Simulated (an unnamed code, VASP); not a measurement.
# Cross-check of WF6 (Pnma) between VASP and the unnamed code, part 3 of 3

One calculation is typed for both programs; each brings its own data sets. How far apart do they land? Of the first pair: The structure shown is the start of the unnamed-code relaxation below; VASP solves that cell, so the two are compared at the walk's first step.

VASP 6.6.1 and the unnamed code.

So far. Step 4 (Side by side): The forces differ by 162 meV/Å r.m.s., where the r.m.s. force is 0.008 eV/Å in the unnamed code and 0.162 eV/Å in VASP: the atoms lie near their places of rest in the unnamed code, so a percentage would say little (all taken over all components). Step 5 (unnamed code: relaxation, PBE): This is the run of step 2 again, met here at its other cell.

### Step 6. VASP: single point, PBE, relaxed cell, pair 2

Level of this step: PBE, no spin polarisation; plane waves and PAW (W, F) (VASP).

The same cell, functional, mesh and smearing now go to VASP, with its own data sets.

INCAR reads:

```
SYSTEM = WF6
PREC = Accurate
ENCUT = 600
EDIFF = 1E-06
NELM = 120
ISMEAR = -1
SIGMA = 0.01
LREAL = .FALSE.
ALGO = Normal
GGA = PE
NBANDS = 116
LASPH = .TRUE.
LORBIT = 11
LWAVE = .FALSE.
LCHARG = .FALSE.
ISIF = 2
GGA_COMPAT = .FALSE.
EFERMI = MIDGAP
KPAR = 4
```

POSCAR reads:

```
WF6
1.0
   10.4154702164      0.0000000000      0.0000000000
    0.0000000000      9.4574950311      0.0000000000
    0.0000000000      0.0000000000      5.5042275404
W F
4 24
Direct
    0.3649543100      0.7500000000      0.5689070629
    0.1350456900      0.2500000000      0.0689070629
    0.6350456900      0.2500000000      0.4310929371
    0.8649543100      0.7500000000      0.9310929371
    0.7366411714      0.3888538071      0.5711937491
    0.7633588286      0.6111461929      0.0711937491
    0.2633588286      0.8888538071      0.4288062509
    0.2366411714      0.1111461929      0.9288062509
    0.9696869213      0.7500000000      0.2036043966
    0.5303130787      0.2500000000      0.7036043966
    0.0303130787      0.2500000000      0.7963956034
    0.4696869213      0.7500000000      0.2963956034
    0.7597479325      0.7500000000      0.6588541222
    0.7402520675      0.2500000000      0.1588541222
    0.2402520675      0.2500000000      0.3411458778
    0.2597479325      0.7500000000      0.8411458778
    0.9668452229      0.8883929449      0.7902450100
    0.5331547771      0.1116070551      0.2902450100
    0.0331547771      0.3883929449      0.2097549900
    0.4668452229      0.6116070551      0.7097549900
    0.0331547771      0.1116070551      0.2097549900
    0.4668452229      0.8883929449      0.7097549900
    0.9668452229      0.6116070551      0.7902450100
    0.5331547771      0.3883929449      0.2902450100
    0.7633588286      0.8888538071      0.0711937491
    0.7366411714      0.1111461929      0.5711937491
    0.2366411714      0.3888538071      0.9288062509
    0.2633588286      0.6111461929      0.4288062509
```

KPOINTS reads:

```
Automatic mesh
0
Gamma
3 3 6
0 0 0
```

PAW data sets: W and F (PBE family, release 64).

Launch:

```console
mpirun -np 4 vasp_std
```

Log:

```text
[banner, memory and clock lines left out]
running    4 mpi-ranks, on    1 nodes
[...]
[... a notice as in an earlier step ...]

 LDA part: xc-table for (Slater+PW92), standard interpolation
 POSCAR, INCAR and KPOINTS ok, starting setup
[...]
entering main loop
       N       E                     dE             d eps       ncg     rms          rms(c)
DAV:   1     0.170370558920E+04    0.17037E+04   -0.11086E+05  3792   0.169E+03
DAV:   2    -0.685314101829E+02   -0.17722E+04   -0.17361E+04  4652   0.416E+02
DAV:   3    -0.208256814377E+03   -0.13973E+03   -0.13890E+03  4184   0.122E+02
DAV:   4    -0.210203045695E+03   -0.19462E+01   -0.19427E+01  4112   0.163E+01
[...]
DAV:  12    -0.169942930285E+03    0.61248E-04   -0.76747E-04  4352   0.105E-01    0.731E-02
DAV:  13    -0.169942912715E+03    0.17570E-04   -0.95356E-05  4160   0.401E-02    0.392E-02
DAV:  14    -0.169942913372E+03   -0.65727E-06   -0.32095E-06  3192   0.608E-03
   1 F= -.16994291E+03 E0= -.16994291E+03  d E =0.000000E+00
```

Hardware: 4 MPI ranks of AMD EPYC 7R43 (Zen 3), shared host.

Parts of OUTCAR (step 6):

```text
  Total        3.2000017      3.1535110      3.2003681      0.0000000      0.0000000      0.0000000
  in kB        9.4560425      9.3186618      9.4571252      0.0000000      0.0000000      0.0000000
  external PRESSURE =       9.4106098 kB  Pullay stress =       0.0000000 kB

 POSITION                                       TOTAL-FORCE (eV/Angst)
 -----------------------------------------------------------------------------------
      3.80117      7.09312      3.13139        -0.001455      0.000000      0.001138
      1.40656      2.36437      0.37928         0.001455      0.000000      0.001138
      6.61430      2.36437      2.37283         0.001455     -0.000000     -0.001138
      9.00891      7.09312      5.12495        -0.001455     -0.000000     -0.001138
      7.67246      3.67758      3.14398         0.166639      0.204890      0.121814
      7.95074      5.77991      0.39187        -0.166639     -0.204890      0.121814
      2.74301      8.40633      2.36025        -0.166639      0.204890     -0.121814
      2.46473      1.05116      5.11236         0.166639     -0.204890     -0.121814
     10.09975      7.09312      1.12068         0.171700     -0.000000      0.235530
      5.52346      2.36437      3.87280        -0.171700     -0.000000      0.235530
      0.31572      2.36437      4.38354        -0.171700     -0.000000     -0.235530
      4.89201      7.09312      1.63143         0.171700      0.000000     -0.235530
      7.91313      7.09312      3.62648        -0.170574      0.000000     -0.233710
      7.71007      2.36437      0.87437         0.170574      0.000000     -0.233710
[...]
-----------------------------------------------------------------------------------
    total drift:                                0.000000      0.000000      0.000000

  FREE ENERGIE OF THE ION-ELECTRON SYSTEM (eV)
  ---------------------------------------------------
  free  energy   TOTEN  =      -169.9429133721 eV

  energy  without entropy=     -169.9429133721  energy(sigma->0) =     -169.94291337

[... 1 part as in an earlier step ...]

[... 2 further parts left out ...]
[key lines of the parts left out:]
E-fermi :  -3.3504
```

The run ends at a pressure of 0.94 GPa, with forces up to 0.29 eV/Å.

### Step 7. Side by side

What differs besides the data sets and the points named for the pairs above, as far as they apply: the data sets hold 224 valence electrons in the unnamed code (on its default PAW (the set named soft_2) files) and 192 in VASP; the cutoff is 420 eV in the unnamed code and 600 eV in VASP; the unnamed code's pressure holds a Pulay correction, VASP's none. Total energies have different zeros and are not compared.

The two programs side by side:

| quantity | unnamed code | VASP | difference |
| --- | --- | --- | --- |
| pressure (GPa) | 0.04 | 0.94 | -0.90 |
| gap on the k mesh (eV) | 5.166 | 5.001 | +0.166 |

Forces on 7 of the 28 atoms, those with the largest forces and the largest differences (eV/Å; atoms numbered as in POSCAR):

| atom | unnamed code x, y, z | VASP x, y, z |
| --- | --- | --- |
| F6 | -0.001, 0.001, 0.001 | -0.167, -0.205, 0.122 |
| F7 | -0.001, -0.001, -0.001 | -0.167, 0.205, -0.122 |
| F8 | 0.001, 0.001, -0.001 | 0.167, -0.205, -0.122 |
| F9 | 0.000, 0.000, 0.000 | 0.172, 0.000, 0.236 |
| F10 | 0.000, 0.000, 0.000 | -0.172, 0.000, 0.236 |
| F11 | 0.000, 0.000, 0.000 | -0.172, 0.000, -0.236 |
| F12 | 0.000, 0.000, 0.000 | 0.172, 0.000, -0.236 |

The forces differ by 155 meV/Å r.m.s., where the r.m.s. force is 0.001 eV/Å in the unnamed code and 0.155 eV/Å in VASP: the atoms lie near their places of rest in the unnamed code, so a percentage would say little (all taken over all components). A gap on the mesh is an upper bound, since the band edges may lie between its points; neither run holds spin-orbit coupling, which can move the band edges of a compound of W.

### Step 8. What came out

| Property | Result |
| --- | --- |
| r.m.s. force difference (single point, PBE, start cell, pair 1) | 162 meV/Å |
| r.m.s. force difference (single point, PBE, relaxed cell, pair 2) | 155 meV/Å |
| difference in gap on the k mesh (single point, PBE, relaxed cell, pair 2) | 0.17 eV |
| difference in pressure (single point, PBE, relaxed cell, pair 2) | -0.90 GPa |

What this shows: The r.m.s. force difference is 162 meV/Å (single point, PBE, start cell, pair 1), beyond the 12 meV/Å picked in this series as the mark of a large difference. The data sets hold unlike numbers of valence electrons (224 in the unnamed code and 192 in VASP), so part of the differences may come from the potentials. What causes the difference of the single point, PBE, start cell, pair 1 pair stays open here. By the marks of this series, far apart in the single point, PBE, relaxed cell, pair 2 pair: the r.m.s. force difference, 155 meV/Å and the difference in gap on the k mesh, 0.17 eV. What causes the difference of the single point, PBE, relaxed cell, pair 2 pair stays open here. How closely two codes agree says nothing of how well the functional describes the real material.

[Lines on the potential files, build, host, timing and source positions are cut from VASP's logs without a mark.]

[Logs are printed without paths, hosts, clocks, repeated set-up lines and the standing remarks that a program may print on its own settings, such as how far it seeks lower states.]

[Hosts, paths, dates, database ids (printed as entryN), source tags and the programs' standing remarks are cut or masked in the printed files.]

[VASP runs that did not converge can be left out without a line of their own.]
